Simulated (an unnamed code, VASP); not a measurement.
# Ge (Germanium) in two plane-wave programs, part 2 of 2

Aim: how closely do two programs agree when they are given the same cell, functional and k mesh? The cell is taken from a series of runs on this material, whose earlier steps may have relaxed, scaled, displaced or heated it; both programs get it as it stands.

VASP 6.6.1 and the unnamed code.

So far: The starting structure; VASP: zone-centre phonons, r2SCAN.

**2. VASP: zone-centre phonons, r2SCAN (continued)**

Level of this step: r2SCAN; plane waves and PAW (Ge_d) (VASP).

Numbers of over 12 decimals in the logs are rounded to 6 here.

Parts of OUTCAR (step 2):

```text
ion  position               nearest neighbor table
   1  0.500  0.500  0.500-   2 2.41   2 2.41   2 2.41   2 2.41
   2  0.750  0.750  0.750-   1 2.41   1 2.41   1 2.41   1 2.41

  LATTYP: Found a trigonal (rhomboedric) cell.
 ALAT       =     3.9300656759
 COS(alpha) =     0.4999769229

 Subroutine GETGRP returns: Found 12 space group operations
 (whereof  6 operations were pure point group operations)

The static configuration has the point symmetry C_3v.
 The point group associated with its full space group is D_3d.

   k-points           NKPTS =   1728   k-points in BZ     NKDIM =   1728   number of bands    NBANDS=     20

   dimension x,y,z NGX =    30 NGY =   30 NGZ =   30
   dimension x,y,z NGXF=    60 NGYF=   60 NGZF=   60

   ENCUT  =  550.0 eV  40.42 Ry    6.36 a.u.   7.52  7.52  7.52*2*pi/ulx,y,z

   NELECT =      28.0000    total number of electrons

 k-points in reciprocal lattice and weights: Points of the shifted mesh
   0.04166667  0.04166667  0.04166667       0.001
   0.04166667  0.04166667  0.12500000       0.001
   0.04166667  0.04166667  0.20833333       0.001
   0.04166667  0.04166667  0.29166667       0.001
   0.04166667  0.04166667  0.37500000       0.001
   0.04166667  0.04166667  0.45833333       0.001
   0.04166667  0.04166667  0.54166667       0.001
   0.04166667  0.04166667  0.62500000       0.001
   0.04166667  0.04166667  0.70833333       0.001
[...]
0.95833333  0.95833333  0.87500000       0.001
   0.95833333  0.95833333  0.95833333       0.001

 average (electrostatic) potential at core
       1 -78.9641       2 -78.9641

 E-fermi :   5.6395

 k-point     1 :       0.0417    0.0417    0.0417
  band No.  band energies     occupation
    ...
     10     -19.9173      2.00000
     11      -8.3749      2.00000
     12       4.8521      2.00000
     13       5.2155      2.00000
     14       5.3183      2.00000
     15       6.6357      0.00000
     16       8.1051      0.00000
     17       8.1714      0.00000
     18       8.1972      0.00000
     19      12.6816      0.00000
    ...

 k-point     2 :       0.0417    0.0417    0.1250
  band No.  band energies     occupation
    ...
     10     -19.9085      2.00000
     11      -8.2500      2.00000
     12       3.5358      2.00000
     13       4.7764      2.00000
     14       5.2091      2.00000
     15       7.1283      0.00000
     16       8.2734      0.00000
     17       8.4143      0.00000
     18       9.0726      0.00000
     19      13.2694      0.00000
    ...

 k-point     3 :       0.0417    0.0417    0.2083
  band No.  band energies     occupation
    ...
     10     -19.8997      2.00000
     11      -7.9415      2.00000
     12       1.7871      2.00000
     13       4.3041      2.00000
     14       4.8410      2.00000
     15       6.9787      0.00000
     16       8.7527      0.00000
     17       9.0573      0.00000
     18      10.4692      0.00000
     19      13.8090      0.00000
    ...

  Total        1.4245649      1.4313172      1.4313172     -0.0002064     -0.1608836     -0.0002064
  in kB       53.1732708     53.4253061     53.4253061     -0.0077045     -6.0051372     -0.0077043
  external PRESSURE =      53.3412944 kB  Pullay stress =       0.0000000 kB

  energy-cutoff  :      550.00
  volume of cell :       42.92
      direct lattice vectors                 reciprocal lattice vectors
    -0.000064130  2.778976090  2.778976090    -0.179916155  0.179920307  0.179920307
     2.778976090 -0.000064130  2.778976090     0.179920307 -0.179916155  0.179920307
     2.778976090  2.778976090 -0.000064130     0.179920307  0.179920307 -0.179916155

 POSITION                                       TOTAL-FORCE (eV/Angst)
 -----------------------------------------------------------------------------------
      2.76388      2.77888      2.77888         0.201832      0.000092      0.000092
      4.16848      4.16848      4.16848        -0.201832     -0.000092     -0.000092
 -----------------------------------------------------------------------------------
    total drift:                                0.000059     -0.000003     -0.000002

  FREE ENERGIE OF THE ION-ELECTRON SYSTEM (eV)
  ---------------------------------------------------
  free  energy   TOTEN  =       -27.6997589755 eV

  energy  without entropy=      -27.6997589755  energy(sigma->0) =      -27.69975898

 Eigenvectors and eigenvalues of the dynamical matrix
 ----------------------------------------------------

   1 f  =    9.516115 THz    59.791515 2PiTHz  317.423437 cm-1    39.355473 meV
             X         Y         Z           dx          dy          dz
      2.778884  2.778884  2.778884    -0.164416   -0.397089    0.561505
      4.168476  4.168476  4.168476     0.164416    0.397089   -0.561505

   2 f  =    9.516115 THz    59.791515 2PiTHz  317.423437 cm-1    39.355473 meV
             X         Y         Z           dx          dy          dz
      2.778884  2.778884  2.778884     0.553444   -0.419110   -0.134334
      4.168476  4.168476  4.168476    -0.553444    0.419110    0.134334

   3 f  =    9.515084 THz    59.785039 2PiTHz  317.389055 cm-1    39.351210 meV
             X         Y         Z           dx          dy          dz
      2.778884  2.778884  2.778884    -0.408248   -0.408248   -0.408248
      4.168476  4.168476  4.168476     0.408248    0.408248    0.408248

   4 f  =    0.000000 THz     0.000000 2PiTHz    0.000002 cm-1     0.000000 meV
             X         Y         Z           dx          dy          dz
      2.778884  2.778884  2.778884    -0.702484    0.080282    0.008408
      4.168476  4.168476  4.168476    -0.702484    0.080282    0.008408

   5 f  =    0.000000 THz     0.000000 2PiTHz    0.000000 cm-1     0.000000 meV
             X         Y         Z           dx          dy          dz
      2.778884  2.778884  2.778884     0.010410    0.017058    0.706824
      4.168476  4.168476  4.168476     0.010410    0.017058    0.706824

   6 f/i=    0.000000 THz     0.000001 2PiTHz    0.000004 cm-1     0.000000 meV
             X         Y         Z           dx          dy          dz
      2.778884  2.778884  2.778884    -0.080047   -0.702327    0.018129
      4.168476  4.168476  4.168476    -0.080047   -0.702327    0.018129

 ELASTIC MODULI CONTR FROM IONIC RELAXATION (kBar)
 Direction    XX          YY          ZZ          XY          YZ          ZX
 --------------------------------------------------------------------------------
 XX          -0.0015     -0.0011     -0.0011      0.2514      0.6004      0.2514
 YY          -0.0011     -0.0015     -0.0011      0.2514      0.2514      0.6004
 ZZ          -0.0011     -0.0011     -0.0015      0.6004      0.2514      0.2514
 XY           0.2514      0.2514      0.6004   -318.3182      0.0155      0.0155
 YZ           0.6004      0.2514      0.2514      0.0155   -318.3182      0.0155
 ZX           0.2514      0.6004      0.2514      0.0155      0.0155   -318.3182
 --------------------------------------------------------------------------------

 total charge
# of ion       s       p       d       tot
------------------------------------------
    1        1.101   1.350  10.032  12.483
    2        1.101   1.350  10.032  12.483
--------------------------------------------------
tot          2.202   2.701  20.064  24.967

[... 3 further parts left out ...]
```

Levels, forces or a CONTCAR printed for this step are those of its last displaced cell, not of the structure at rest.

**3. The unnamed code: zone-centre phonons, r2SCAN**

The unnamed code runs on its PAW soft_1 files.

The same cell, functional, mesh and smearing now go to the unnamed code, which takes its cutoff from its data sets.

input.yaml

```yaml
crystal:
  lattice:
    - [-6.41303e-05, 2.7789760896, 2.7789760896]
    - [2.7789760896, -6.41303e-05, 2.7789760896]
    - [2.7789760896, 2.7789760896, -6.41303e-05]
  atoms:
    - { symbol: Ge, position: [0.4999892717, 0.4999892717, 0.4999892717] }
    - { symbol: Ge, position: [0.7500107283, 0.7500107283, 0.7500107283] }
kpoints:
  mp_grid: { grid: [12, 12, 12], shift: [0.5, 0.5, 0.5] }
hamiltonian:
  xc: r2scan
  pseudopotentials: { kind: paw, paw: { folder: soft_1 } }
scf:
  occupations: { method: gaussian, width: 0.02 }
output:
  eigenvalues: true
phonons:
  method: dfpt
```

The run is started by

```console
$ dft run input.yaml --threads 4 --pin off --max-ram 10240MiB --backend cpu --events-out ev --progress --plain --runs-dir out
```

Log:

```text
Engine: dft, x86_64-unknown-linux-gnu
Pseudopotentials: kind: paw
Pseudopotential: Ge, paw, valence charge 14, recommended cutoff 500 eV (meta_gga), soft_1/Ge.paw
Functional definition: r2SCAN
  parameter k0 = 0.174
  parameter k1 = 0.065
  parameter a1 = 4.9479
  exchange = r2scan_x(k0 = k0, k1 = k1, a1 = a1)
  correlation = r2scan_c
Crystal: 2 atoms, lattice volume = 42.924 Å³
Basis set: ecut = 500 eV, 1067 PW (Γ), exchange–correlation on 160×160×160 points (125 copies of the dense FFT grid, shifted against one another)
Bands: 18, of which v1, the nominal top of the filled ones, is band 14 counted from 1 (13 counted from 0)
Symmetry: 12 space group operations
k-points: 468 of 1728 (irreducible under 2 space group operations, time reversal used)
Non-local potential: Ge, projectors of the file, l = 0: 2, l = 1: 2, l = 2: 3, l = 3: 1
PAW form: soft (Blöchl's): semilocal exchange-correlation on the pseudo side does not see the compensation charge
PAW frozen core: Ge, regenerated for the run's functional (the file was generated under x = pbe(κ = 0.804, μ = 0.219515), c = pbe(β = 0.066725))
PAW one-centre angular grid: Ge, 590 points (default); XC on 160 Gauss nodes
Initial density: superposition of atomic densities (chi_scale 0.1, normalization cell)
Initial wavefunctions: pseudopotential atomic-orbital guess
Functional: x = r2scan, c = r2scan; τ floored in thin density (d = 2e-4 eV/Å³)
iter 1 solved again at ethr=1.83e-3 eV; its pass at ethr=3.10e-3 eV (dr2=5.13e-1 eV) is discarded
SCF iter   1: F=—  HF=-8605.708238 eV  |F-HF|=—  |Δ(HF+E_count)|=         —  Δρ=3.99e-2  dr2=5.17e-1  dr2_τ=5.90e-3  ethr=1.83e-3  ⟨swp⟩=1.0  Hψ=52121  notcnv=0
preconditioner: auto → none  [insulator: Δε(μ)=0.628 eV  Ē_g=24.607 eV  σ=0.020 eV  W_gap=1.00  n_scr=14 (ndim 8)  ℏωp=30.0 eV  f_vac=0.000  D(μ)=0.00/eV (n_scr^D=0)  ε∞_Penn≈2.5]
SCF iter   2: F=—  HF=-8605.758049 eV  |F-HF|=—  |Δ(HF+E_count)|=   4.98e-2  Δρ=2.02e-2  dr2=1.09e-1  dr2_τ=7.09e-4  ethr=1.83e-3  ⟨swp⟩=2.2  Hψ=10390  notcnv=0
SCF iter   3: F=—  HF=-8605.791903 eV  |F-HF|=—  |Δ(HF+E_count)|=   3.39e-2  Δρ=3.28e-3  dr2=1.86e-3  dr2_τ=3.90e-5  ethr=3.88e-4  ⟨swp⟩=3.3  Hψ=16979  notcnv=0
SCF iter   4: F=—  HF=-8605.790106 eV  |F-HF|=—  |Δ(HF+E_count)|=   1.80e-3  Δρ=7.18e-4  dr2=8.07e-5  dr2_τ=1.07e-6  ethr=6.65e-6  ⟨swp⟩=2.2  Hψ=16926  notcnv=0
SCF iter   5: F=—  HF=-8605.790141 eV  |F-HF|=—  |Δ(HF+E_count)|=   3.52e-5  Δρ=1.39e-4  dr2=3.16e-6  dr2_τ=5.75e-8  ethr=2.88e-7  ⟨swp⟩=2.0  Hψ=14976  notcnv=0
SCF iter   6: F=—  HF=-8605.790143 eV  |F-HF|=—  |Δ(HF+E_count)|=   2.47e-6  Δρ=4.64e-6  dr2=2.94e-9  dr2_τ=1.09e-10  ethr=1.13e-8  ⟨swp⟩=2.0  Hψ=14976  notcnv=0
SCF iter   7: F=—  HF=-8605.790143 eV  |F-HF|=—  |Δ(HF+E_count)|=   4.49e-8  Δρ=8.83e-7  dr2=1.21e-10  dr2_τ=3.40e-12  ethr=1.05e-11  ⟨swp⟩=2.0  Hψ=14976  notcnv=0
SCF iter   8: F=-8605.790143 eV  HF=-8605.790143 eV  |F-HF|=3.64e-12  |Δ(HF+E_count)|=  2.35e-10  Δρ=7.83e-8  dr2=1.31e-12  dr2_τ=3.60e-14  ethr=1.00e-12  ⟨swp⟩=5.7  Hψ=37657  notcnv=0
SCF 1 converged in 8 iterations: F = -8605.790143 eV  dr2 = 1.31e-12
  greatest PAW one-centre occupation: 0.998 electrons in one spin orbital (limit 2), on the Ge atom at site 1 (counted from 0), in its partial waves of l = 2
DFPT response loops at Γ: preconditioner auto → none (the input reference at scf.mixing.eps_inf says where Resta's filter doesn't serve); β = 0.50; Broyden in place of MSR1
SCF converged after 8 iterations
Free energy (F): -8605.790143 eV
Harris-Foulkes:  -8605.790143 eV  (|F-HF|=3.64e-12)
Internal energy: -8605.790143 eV  (E = F + TS)
E sigma→0 (E₀):  -8605.790143 eV
Fermi energy:    9.384745 eV
--- Per-component energies (eV) ---
  E_band       = -301.286440
  E_kinetic    = 186.722359
  E_local      = -4425.142460  (includes V_loc(G=0)·N_el)
  E_nonlocal   = 437.342484
  E_hartree    = 2118.538959
  E_xc         = -132.662697
  E_vxc        = -137.905969  (∫ρ·V_xc dr)
  E_paw        = -4053.030447  (= ΣΔE_a)
  E_vpaw       = -606.557520  (= ΣTr[D̂ρ^β])
  E_aug_tail   = -0.000010  (compensation charges beyond the density's cutoff)
  E_vtau       = 7.176758  (kinetic-family band-sum trace: ∫τ·v_τ [+ j·A + Jᵃ·Aᵃ] dr)
  E_ewald      = -2735.386809
  E_core_change = -2.171521  (= ΣΔE_core)
  E_smearing   = -0.000000  (= −TS)
  E_closure    = 0.000000  (closes the sum)
  Σ components = -8605.790143   (vs F -8605.790143, Δ=0.00e0)
--- Band table (eV; the first three rows and the last of 468) ---
  k-point 0: bands = [... 10 lower, -4.6290, 8.5590, 9.0260, 9.0260, 10.4023, 11.8908, 11.8908, 11.9382]
  k-point 1: bands = [... 10 lower, -4.5043, 7.3022, 8.4981, 8.9419, 10.8826, 12.0226, 12.1820, 12.8184]
  k-point 2: bands = [... 10 lower, -4.1969, 5.5589, 8.0209, 8.5821, 10.7176, 12.4892, 12.8244, 14.2303]
  k-point 467: bands = [... 10 lower, -2.3078, 0.9646, 7.2799, 7.4562, 9.9663, 13.0451, 13.2027, 16.9154]
--- Phonons (Γ-DFPT): 1 representative perturbation + reference, on 468 of 1728 k-points (Σ response iterations 5) ---
  k mesh reduced under 2 symmetry operations, with k and −k counted as one. Each operation leaves every solved perturbation unchanged. A smaller set is not considered because the functional reads the kinetic-energy density
  ASR residual: 2.301e-5 → 0.000e0 eV/Å²; symmetrization residual: 5.402e-12 eV/Å²
  ASR residual per site (eV/Å²): 2.30e-5 2.30e-5
  Γ frequencies (cm⁻¹): 0.00 0.00 0.00 315.60 315.65 315.65
  non-analytic LO–TO correction: not included (Born effective charges unavailable; polar crystals: no LO–TO splitting at Γ)
```

Run time: 29 s. Hardware: 4 threads of Intel Xeon 6975P-C (Granite Rapids), shared host; peak memory 2.2 GiB.

**4. Comparison**

Known differences besides the potentials themselves: VASP keeps PBE cores, the unnamed code makes them for the functional; the cutoff is 500 eV in the unnamed code and 550 eV in VASP; VASP uses finite displacements, the unnamed code perturbation theory. Total energies have different zeros and are not compared.

Both answers:

```
                  quantity  unnamed  VASP  difference
optical mode 1 to 3 (cm⁻¹)   315.6  317.4     -0.56 %
```

Modes are paired by rising frequency, not by their patterns, so a pair may set unlike modes beside each other; they are those without the splitting of longitudinal modes.

**5. What came out**

```json
{
  "r.m.s. difference of the optical zone-centre modes, each program's sorted by frequency (zone-centre phonons, r2SCAN)": "1.8 cm⁻¹",
  "difference in optical mode 1 to 3 (zone-centre phonons, r2SCAN)": "-0.6 %"
}
```

**Reading.** The r.m.s. difference of the optical zone-centre modes, each program's sorted by frequency is 1.8 cm⁻¹ (zone-centre phonons, r2SCAN). Among the rows given in per cent, the largest difference of the zone-centre phonons, r2SCAN pair is in optical mode 1 to 3, -0.6 %. How closely two codes agree says nothing of how well the functional describes the real material.

[Lines on the potential files, build, host, timing and source positions are cut from VASP's logs without a mark.]

[Logs are printed without paths, hosts, clocks, repeated set-up lines and the standing remarks that a program may print on its own settings, such as how far it seeks lower states.]

[Hosts, paths, dates, database ids (printed as entryN), source tags and the programs' standing remarks are cut or masked in the printed files.]

[VASP runs that did not converge can be left out without a line of their own.]
